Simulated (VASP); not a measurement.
# H4BrN (P-43m) in VASP: further runs, part 2 of 2

VASP 6.6.1.

### 5 Single point, r2SCAN

This run uses another cell than the first one, of 11.31 Å³/atom.

Input file POSCAR:

```
H4BrN
1.0
    4.0791809500      0.0000000000      0.0000000000
    0.0000000000      4.0791809500      0.0000000000
    0.0000000000      0.0000000000      4.0791809500
H Br N
4 1 1
Direct
    0.1459911121      0.1459911121      0.1459911121
    0.1459911121      0.8540088879      0.8540088879
    0.8540088879      0.8540088879      0.1459911121
    0.8540088879      0.1459911121      0.8540088879
    0.5000000000      0.5000000000      0.5000000000
    0.0000000000      0.0000000000      0.0000000000
```

Input file INCAR.step1:

```
SYSTEM = H4BrN
PREC = Accurate
ENCUT = 520
ISMEAR = -1
SIGMA = 0.02
LREAL = .False.
LASPH = .True.
NELM = 60
NBANDS = 17
GGA = PE
ALGO = Normal
EDIFF = 1E-4
LWAVE = .True.
LCHARG = .False.
```

Input file INCAR.step2:

```
SYSTEM = H4BrN
PREC = Accurate
ENCUT = 520
EDIFF = 1E-7
ISMEAR = -1
SIGMA = 0.02
LREAL = .False.
LASPH = .True.
NELM = 60
ALGO = Normal
ISIF = 2
LWAVE = .False.
LCHARG = .True.
METAGGA = R2SCAN
LMIXTAU = .True.
LELF = .True.
LVHAR = .True.
NBANDS = 17
ISTART = 1
```

Input file KPOINTS:

```
regular mesh
0
Gamma
  8 8 8
  0 0 0
```

Potentials or basis: VASP PAW PBE potentials, release 64 (H, Br, N).

Launch:

```sh
$ cat potpaw_PBE.64/H/POTCAR potpaw_PBE.64/Br/POTCAR potpaw_PBE.64/N/POTCAR > POTCAR
$ cp INCAR.step1 INCAR
$ mpirun -np 1 vasp_std > vasp.out
$ cp INCAR.step2 INCAR
$ mpirun -np 1 vasp_std > vasp.out
```

OUTCAR:

```text
SYSTEM = H4BrN
   PREC = Accurate
   ENCUT = 520
   EDIFF = 1E-7
   ISMEAR = -1
   LREAL = .False.
   LASPH = .True.
   NELM = 60
   ISIF = 2
   METAGGA = R2SCAN
   ISTART = 1

 ion  position               nearest neighbor table
   1  0.146  0.146  0.146-   6 1.03
   2  0.146  0.854  0.854-   6 1.03
   3  0.854  0.854  0.146-   6 1.03
   4  0.854  0.146  0.854-   6 1.03
   5  0.500  0.500  0.500-
[... 685 lines left out ...]
  --------------------------------------------------------------------------------------
  -------------------------------------------------------------------------------------
  Total       -0.3428894     -0.3428894     -0.3428894      0.0000000      0.0000000     -0.0000000
  in kB       -8.0936738     -8.0936738     -8.0936738      0.0000000      0.0000000     -0.0000000
  external PRESSURE =      -8.0936738 kB  Pullay stress =       0.0000000 kB

 VOLUME and BASIS-vectors are now :
 -----------------------------------------------------------------------------
  energy-cutoff  :      520.00
  volume of cell :       67.88
      direct lattice vectors                 reciprocal lattice vectors
     4.079180950  0.000000000  0.000000000     0.245147252  0.000000000  0.000000000
     0.000000000  4.079180950  0.000000000     0.000000000  0.245147252  0.000000000
     0.000000000  0.000000000  4.079180950     0.000000000  0.000000000  0.245147252

 POSITION                                       TOTAL-FORCE (eV/Angst)
 -----------------------------------------------------------------------------------
      0.59552      0.59552      0.59552         0.034074      0.034074      0.034074
      0.59552      3.48366      3.48366         0.034074     -0.034074     -0.034074
      3.48366      3.48366      0.59552        -0.034074     -0.034074      0.034074
      3.48366      0.59552      3.48366        -0.034074      0.034074     -0.034074
      2.03959      2.03959      2.03959         0.000000     -0.000000      0.000000
      0.00000      0.00000      0.00000         0.000000     -0.000000      0.000000
 -----------------------------------------------------------------------------------
    total drift:                                0.000000      0.000000     -0.000000

  FREE ENERGIE OF THE ION-ELECTRON SYSTEM (eV)
  ---------------------------------------------------
  free  energy   TOTEN  =       -39.6994154961 eV

  energy  without entropy=      -39.6994154961  energy(sigma->0) =      -39.69941550
```

OUTCAR.step1:

```text
SYSTEM = H4BrN
   PREC = Accurate
   ENCUT = 520
   ISMEAR = -1
   LREAL = .False.
   LASPH = .True.
[... 715 lines left out ...]
      3.48366      0.59552      3.48366        -0.198731      0.198731     -0.198731
      2.03959      2.03959      2.03959        -0.000000      0.000000      0.000000
      0.00000      0.00000      0.00000        -0.000000      0.000000      0.000000
 -----------------------------------------------------------------------------------
    total drift:                                0.000000      0.000000     -0.000000

  FREE ENERGIE OF THE ION-ELECTRON SYSTEM (eV)
  ---------------------------------------------------
  free  energy   TOTEN  =       -26.7565156539 eV

  energy  without entropy=      -26.7565156538  energy(sigma->0) =      -26.75651565
```

OSZICAR.step1:

```text
N       E                     dE             d eps       ncg     rms          rms(c)
DAV:   1     0.546816229927E+02    0.54682E+02   -0.65158E+03  1190   0.800E+02
DAV:   2    -0.230794645029E+02   -0.77761E+02   -0.71593E+02  1646   0.157E+02
DAV:   3    -0.283560234080E+02   -0.52766E+01   -0.52442E+01  1413   0.417E+01
DAV:   4    -0.283956958920E+02   -0.39672E-01   -0.39663E-01  1551   0.436E+00
DAV:   5    -0.283959213575E+02   -0.22547E-03   -0.22546E-03  1472   0.324E-01    0.833E+00
DAV:   6    -0.268207747074E+02    0.15751E+01   -0.24595E+00  1387   0.110E+01    0.405E+00
DAV:   7    -0.267601120118E+02    0.60663E-01   -0.38399E-01  1329   0.396E+00    0.257E+00
DAV:   8    -0.267564475170E+02    0.36645E-02   -0.47381E-02  1382   0.141E+00    0.306E-01
DAV:   9    -0.267556026449E+02    0.84487E-03   -0.38486E-03  1604   0.577E-01    0.127E-01
DAV:  10    -0.267564771461E+02   -0.87450E-03   -0.11144E-03  1245   0.247E-01    0.591E-02
DAV:  11    -0.267565156539E+02   -0.38508E-04   -0.38456E-05  1230   0.469E-02
   1 F= -.26756516E+02 E0= -.26756516E+02  d E =-.154239E-10
```

Wall time 66 s (1 thread of Intel Xeon 6975P-C (Granite Rapids), shared host); peak memory 0.19 GiB.

What came out:

```
Free energy            : -39.6994 eV
Pressure               : -0.8 GPa
Largest force          : 0.059 eV/Å
Band gap on the k mesh : 4.57 eV (least direct gap 4.67 eV)
```

Forces in eV/Å, atoms in the order of the input:
```
H    0.034  0.034  0.034
H    0.034 -0.034 -0.034
H   -0.034 -0.034  0.034
H   -0.034  0.034 -0.034
Br   0.000  0.000  0.000
N    0.000  0.000  0.000
```

Caveat: the PAW data sets were made with another functional, which shifts forces and pressure a little. A k mesh can miss the band edges.

### 6 Single point, r2SCAN

This run uses another cell than the first one, of 11.53 Å³/atom.

Input file POSCAR:

```
H4BrN
1.0
    4.1051637000      0.0000000000      0.0000000000
    0.0000000000      4.1051637000      0.0000000000
    0.0000000000      0.0000000000      4.1051637000
H Br N
4 1 1
Direct
    0.1450223435      0.1450223435      0.1450223435
    0.1450223435      0.8549776565      0.8549776565
    0.8549776565      0.8549776565      0.1450223435
    0.8549776565      0.1450223435      0.8549776565
    0.5000000000      0.5000000000      0.5000000000
    0.0000000000      0.0000000000      0.0000000000
```

Input file INCAR.step1:

```
PREC = Accurate
ENCUT = 520
ISMEAR = -1
SIGMA = 0.02
LREAL = False
LASPH = True
NELM = 100
NBANDS = 17
GGA = PE
ALGO = Normal
EDIFF = 1E-4
LWAVE = True
LCHARG = False
```

Input file INCAR.step2:

```
PREC = Accurate
ENCUT = 520
EDIFF = 1E-7
ISMEAR = -1
SIGMA = 0.02
LREAL = False
LASPH = True
NELM = 100
ALGO = Normal
ISIF = 2
LWAVE = False
LCHARG = False
METAGGA = R2SCAN
LMIXTAU = True
NBANDS = 17
ISTART = 1
```

Input file KPOINTS:

```
regular mesh
0
Gamma
  8 8 8
```

Potentials or basis: VASP PAW PBE potentials, release 64 (H, Br, N).

Launch:

```sh
$ cat potpaw_PBE.64/H/POTCAR potpaw_PBE.64/Br/POTCAR potpaw_PBE.64/N/POTCAR > POTCAR
$ cp INCAR.step1 INCAR
$ mpirun -np 1 vasp_std > vasp.out
$ cp INCAR.step2 INCAR
$ mpirun -np 1 vasp_std > vasp.out
```

Run time: 54 s. Hardware: 1 thread of Intel Xeon 6975P-C (Granite Rapids), shared host; peak memory 0.2 GiB.

Results (log left out):

* Free energy: -39.6912 eV
* Pressure: -1.1 GPa
* Largest force: 0.068 eV/Å
* Band gap on the k mesh: 4.50 eV (least direct gap 4.59 eV)

Forces on the atoms (eV/Å):
```
H    0.039  0.039  0.039
H    0.039 -0.039 -0.039
H   -0.039 -0.039  0.039
H   -0.039  0.039 -0.039
Br   0.000  0.000  0.000
N    0.000  0.000  0.000
```

Levels at points of the mesh, in eV from the valence-band top:
```tsv
k point	band 4	band 5	band 6	band 7	band 8	band 9	band 10	band 11	band 12	band 13
(0.00, 0.00, 0.00)	-7.96	-7.96	-0.10	-0.10	-0.10	4.50	7.52	7.52	10.22	10.22
(0.50, 0.00, 0.00)	-7.90	-7.90	-1.68	-0.18	-0.18	7.41	8.23	9.60	9.93	9.93
(0.50, 0.50, 0.00)	-8.25	-7.83	-1.00	-1.00	0.00	6.05	7.10	8.61	8.61	11.07
(0.50, 0.50, 0.50)	-8.14	-8.14	-1.27	-1.27	-1.27	8.26	8.26	8.26	10.48	10.48
```

Caveat: the PAW data sets were made with another functional, which shifts forces and pressure a little. A k mesh can miss the band edges.

### 7 Relaxation of cell and atoms, r2SCAN

This run uses another cell than the first one, of 10.67 Å³/atom.

Input file POSCAR:

```
H4BrN
1.0
    4.0000000000      0.0000000000      0.0000000000
    0.0000000000      4.0000000000      0.0000000000
    0.0000000000      0.0000000000      4.0000000000
H Br N
4 1 1
Direct
    0.1480000000      0.1480000000      0.1480000000
    0.1480000000      0.8520000000      0.8520000000
    0.8520000000      0.8520000000      0.1480000000
    0.8520000000      0.1480000000      0.8520000000
    0.5000000000      0.5000000000      0.5000000000
    0.0000000000      0.0000000000      0.0000000000
```

Input file INCAR.step1:

```
  PREC = Accurate
  ENCUT = 600
  ISMEAR = -1
  SIGMA = 0.02
  LREAL = F
  LASPH = T
  NELM = 80
  GGA = PE
  ALGO = Normal
  EDIFF = 1E-4
  LWAVE = T
  LCHARG = F
```

Input file INCAR.step2:

```
  PREC = Accurate
  ENCUT = 600
  EDIFF = 1E-6
  ISMEAR = -1
  SIGMA = 0.02
  LREAL = F
  LASPH = T
  NELM = 80
  ALGO = Normal
  ISIF = 3
  LWAVE = F
  LCHARG = F
  METAGGA = R2SCAN
  LMIXTAU = T
  IBRION = 2
  NSW = 80
  EDIFFG = -0.01
  ISTART = 1
```

Input file KPOINTS:

```
regular mesh
0
Gamma
  6 6 6
```

Potentials or basis: VASP PAW PBE potentials, release 64 (H, Br, N).

Launch:

```sh
$ cat potpaw_PBE.64/H/POTCAR potpaw_PBE.64/Br/POTCAR potpaw_PBE.64/N/POTCAR > POTCAR
$ cp INCAR.step1 INCAR
$ mpirun -np 1 vasp_std > vasp.out
$ cp INCAR.step2 INCAR
$ mpirun -np 1 vasp_std > vasp.out
```

OUTCAR:

```text
PREC = Accurate
   ENCUT = 600
   EDIFF = 1E-6
   ISMEAR = -1
   LREAL = F
   LASPH = T
   NELM = 80
   ISIF = 3
   METAGGA = R2SCAN
   IBRION = 2
   NSW = 80
   EDIFFG = -0.01
   ISTART = 1

 ion  position               nearest neighbor table
   1  0.148  0.148  0.148-   6 1.03
   2  0.148  0.852  0.852-   6 1.03
   3  0.852  0.852  0.148-   6 1.03
   4  0.852  0.148  0.852-   6 1.03
   5  0.500  0.500  0.500-
   6  0.000  0.000  0.000-   1 1.03   2 1.03   3 1.03   4 1.03

  LATTYP: Found a simple cubic cell.
 ALAT       =     4.0000000000

  Lattice vectors:

 A1 = (   4.0000000000,   0.0000000000,   0.0000000000)
 A2 = (   0.0000000000,   4.0000000000,   0.0000000000)
 A3 = (   0.0000000000,   0.0000000000,   4.0000000000)

Analysis of symmetry for initial positions (statically):
=====================================================================
 Subroutine PRICEL returns:
 Original cell was already a primitive cell.

 Routine SETGRP: Setting up the symmetry group for a
 simple cubic supercell.

 Subroutine GETGRP returns: Found 24 space group operations
 (whereof 24 operations were pure point group operations)
[... 159 lines left out ...]

 number of electron      15.9999994 magnetization

 Free energy of the ion-electron system (eV)
  ---------------------------------------------------
  ext. energy  EPLUGINS =         0.00000000
  ---------------------------------------------------
  free energy    TOTEN  =       -39.70480509 eV

  energy without entropy =      -39.70480509  energy(sigma->0) =      -39.70480509

------------------------ aborting loop because EDIFF is reached ----------------------------------------

  FORCE on cell =-STRESS in cart. coord.  units (eV):
  Direction    XX          YY          ZZ          XY          YZ          ZX
  --------------------------------------------------------------------------------------
  -------------------------------------------------------------------------------------
  Total        0.5236162      0.5236162      0.5236162      0.0000000      0.0000000      0.0000000
  in kB       13.1082187     13.1082187     13.1082187      0.0000000      0.0000000      0.0000000
  external PRESSURE =      13.1082187 kB  Pullay stress =       0.0000000 kB
[... 107 lines left out ...]
--------------------------------------- Ionic step        4  -------------------------------------------

 number of electron      15.9999994 magnetization

 Free energy of the ion-electron system (eV)
  ---------------------------------------------------
  ext. energy  EPLUGINS =         0.00000000
  ---------------------------------------------------
  free energy    TOTEN  =       -39.70989772 eV

  energy without entropy =      -39.70989772  energy(sigma->0) =      -39.70989772

 E-fermi :  -0.2784     XC(G=0):  -8.6470

 val. band max:       -0.7562637690   @ k =   0.5000   0.5000   0.0000
 cond. band min:       4.0435911656   @ k =   0.0000   0.0000   0.0000
 fundamental gap:      4.7998549346
 Fermi energy:        -0.2784035157

 k-point     1 :       0.0000    0.0000    0.0000
  band No.  band energies     occupation
      1     -20.0473      2.00000
      2     -13.8692      2.00000
      3      -8.5202      2.00000
      4      -8.5202      2.00000
      5      -8.5202      2.00000
      6      -0.8313      2.00000
      7      -0.8313      2.00000
      8      -0.8313      2.00000
      9       4.0436      0.00000
     10       6.7617      0.00000
     11       6.7617      0.00000
     12       9.6968      0.00000
[... 316 lines left out ...]
  FREE ENERGIE OF THE ION-ELECTRON SYSTEM (eV)
  ---------------------------------------------------
  free  energy   TOTEN  =       -39.7098977237 eV

  energy  without entropy=      -39.7098977237  energy(sigma->0) =      -39.70989772

 reached required accuracy - stopping structural energy minimisation
```

Wall time 84 s (1 thread of Intel Xeon 6975P-C (Granite Rapids), shared host); peak memory 0.19 GiB.

Results:

* Free energy: -39.7099 eV
* Relaxed volume: 10.72 Å³/atom
* Relaxed cell: a = 4.007 Å, b = 4.007 Å, c = 4.007 Å, α = 90.00°, β = 90.00°, γ = 90.00°
* Space group after relaxing (to 0.1 Å): P-43m (No. 215)
* Energy gained by relaxing: 0.8 meV/atom
* Ionic steps: 4
* Pressure after relaxing: 0.1 GPa
* Largest force after relaxing: 0.005 eV/Å
* Band gap on the k mesh: 4.80 eV (least direct gap 4.87 eV)

Forces in eV/Å, atoms in the order of the input:
```
H   -0.003 -0.003 -0.003
H   -0.003  0.003  0.003
H    0.003  0.003 -0.003
H    0.003 -0.003  0.003
Br   0.000  0.000  0.000
N    0.000  0.000  0.000
```

Step by step:
```csv
step,energy change (eV),largest force (eV/Å),pressure (GPa),volume (Å³)
1,0.0000,0.2996,1.31,64.00
2,0.0036,0.3976,-1.39,64.81
3,-0.0051,0.0130,0.14,64.35
4,-0.0051,0.0049,0.12,64.34
```

Final structure:
```yaml
crystal:
  lattice:
    - [4.00708, 0.00000, 0.00000]
    - [0.00000, 4.00708, 0.00000]
    - [0.00000, 0.00000, 4.00708]
  atoms:
    - { symbol: H, position: [0.14888, 0.14888, 0.14888] }
    - { symbol: H, position: [0.14888, 0.85112, 0.85112] }
    - { symbol: H, position: [0.85112, 0.85112, 0.14888] }
    - { symbol: H, position: [0.85112, 0.14888, 0.85112] }
    - { symbol: Br, position: [0.50000, 0.50000, 0.50000] }
    - { symbol: N, position: [0.00000, 0.00000, 0.00000] }
```

Levels at points of the mesh, in eV from the valence-band top:
```tsv
k point	band 5	band 6	band 7	band 8	band 9	band 10	band 11	band 12
(0.00, 0.00, 0.00)	-7.76	-0.08	-0.08	-0.08	4.80	7.52	7.52	10.45
(0.50, 0.00, 0.00)	-7.68	-1.86	-0.20	-0.20	7.77	8.75	9.64	10.11
(0.50, 0.50, 0.00)	-7.59	-1.04	-1.04	0.00	6.17	7.24	8.70	8.70
(0.50, 0.50, 0.50)	-7.98	-1.43	-1.43	-1.43	8.51	8.51	8.51	10.93
```

Caveat: the PAW data sets were made with another functional, which shifts forces and pressure a little.

### 8 Summary

```csv
task,cell,k mesh,cutoff (eV),gap on the mesh (eV),pressure (GPa),largest force (eV/Å)
single point,"a = 4.026 Å, 6 atoms, atomic positions A",8 × 8 × 8,520,4.74,0.0,0.07
single point,"a = 4.053 Å, 6 atoms, atomic positions B",8 × 8 × 8,520,4.65,-0.5,0.06
single point,"a = 4.079 Å, 6 atoms, atomic positions C",8 × 8 × 8,520,4.57,-0.8,0.06
single point,"a = 4.105 Å, 6 atoms, atomic positions D",8 × 8 × 8,520,4.50,-1.1,0.07
relaxation of cell and atoms,"relaxed from a = 4.000 Å, 6 atoms, atomic positions E",6 × 6 × 6,600,4.80,0.1,-
```

Alike in all rows: level r2SCAN; potentials or basis VASP PAW PBE potentials, release 64 (H, Br, N); no spin polarisation; smearing fermi-dirac 0.02 eV.

Caveats: the PAW data sets were made with another functional, which shifts forces and pressure a little.

Total energies depend on the potentials used, so only differences within one code and one set of settings carry meaning.
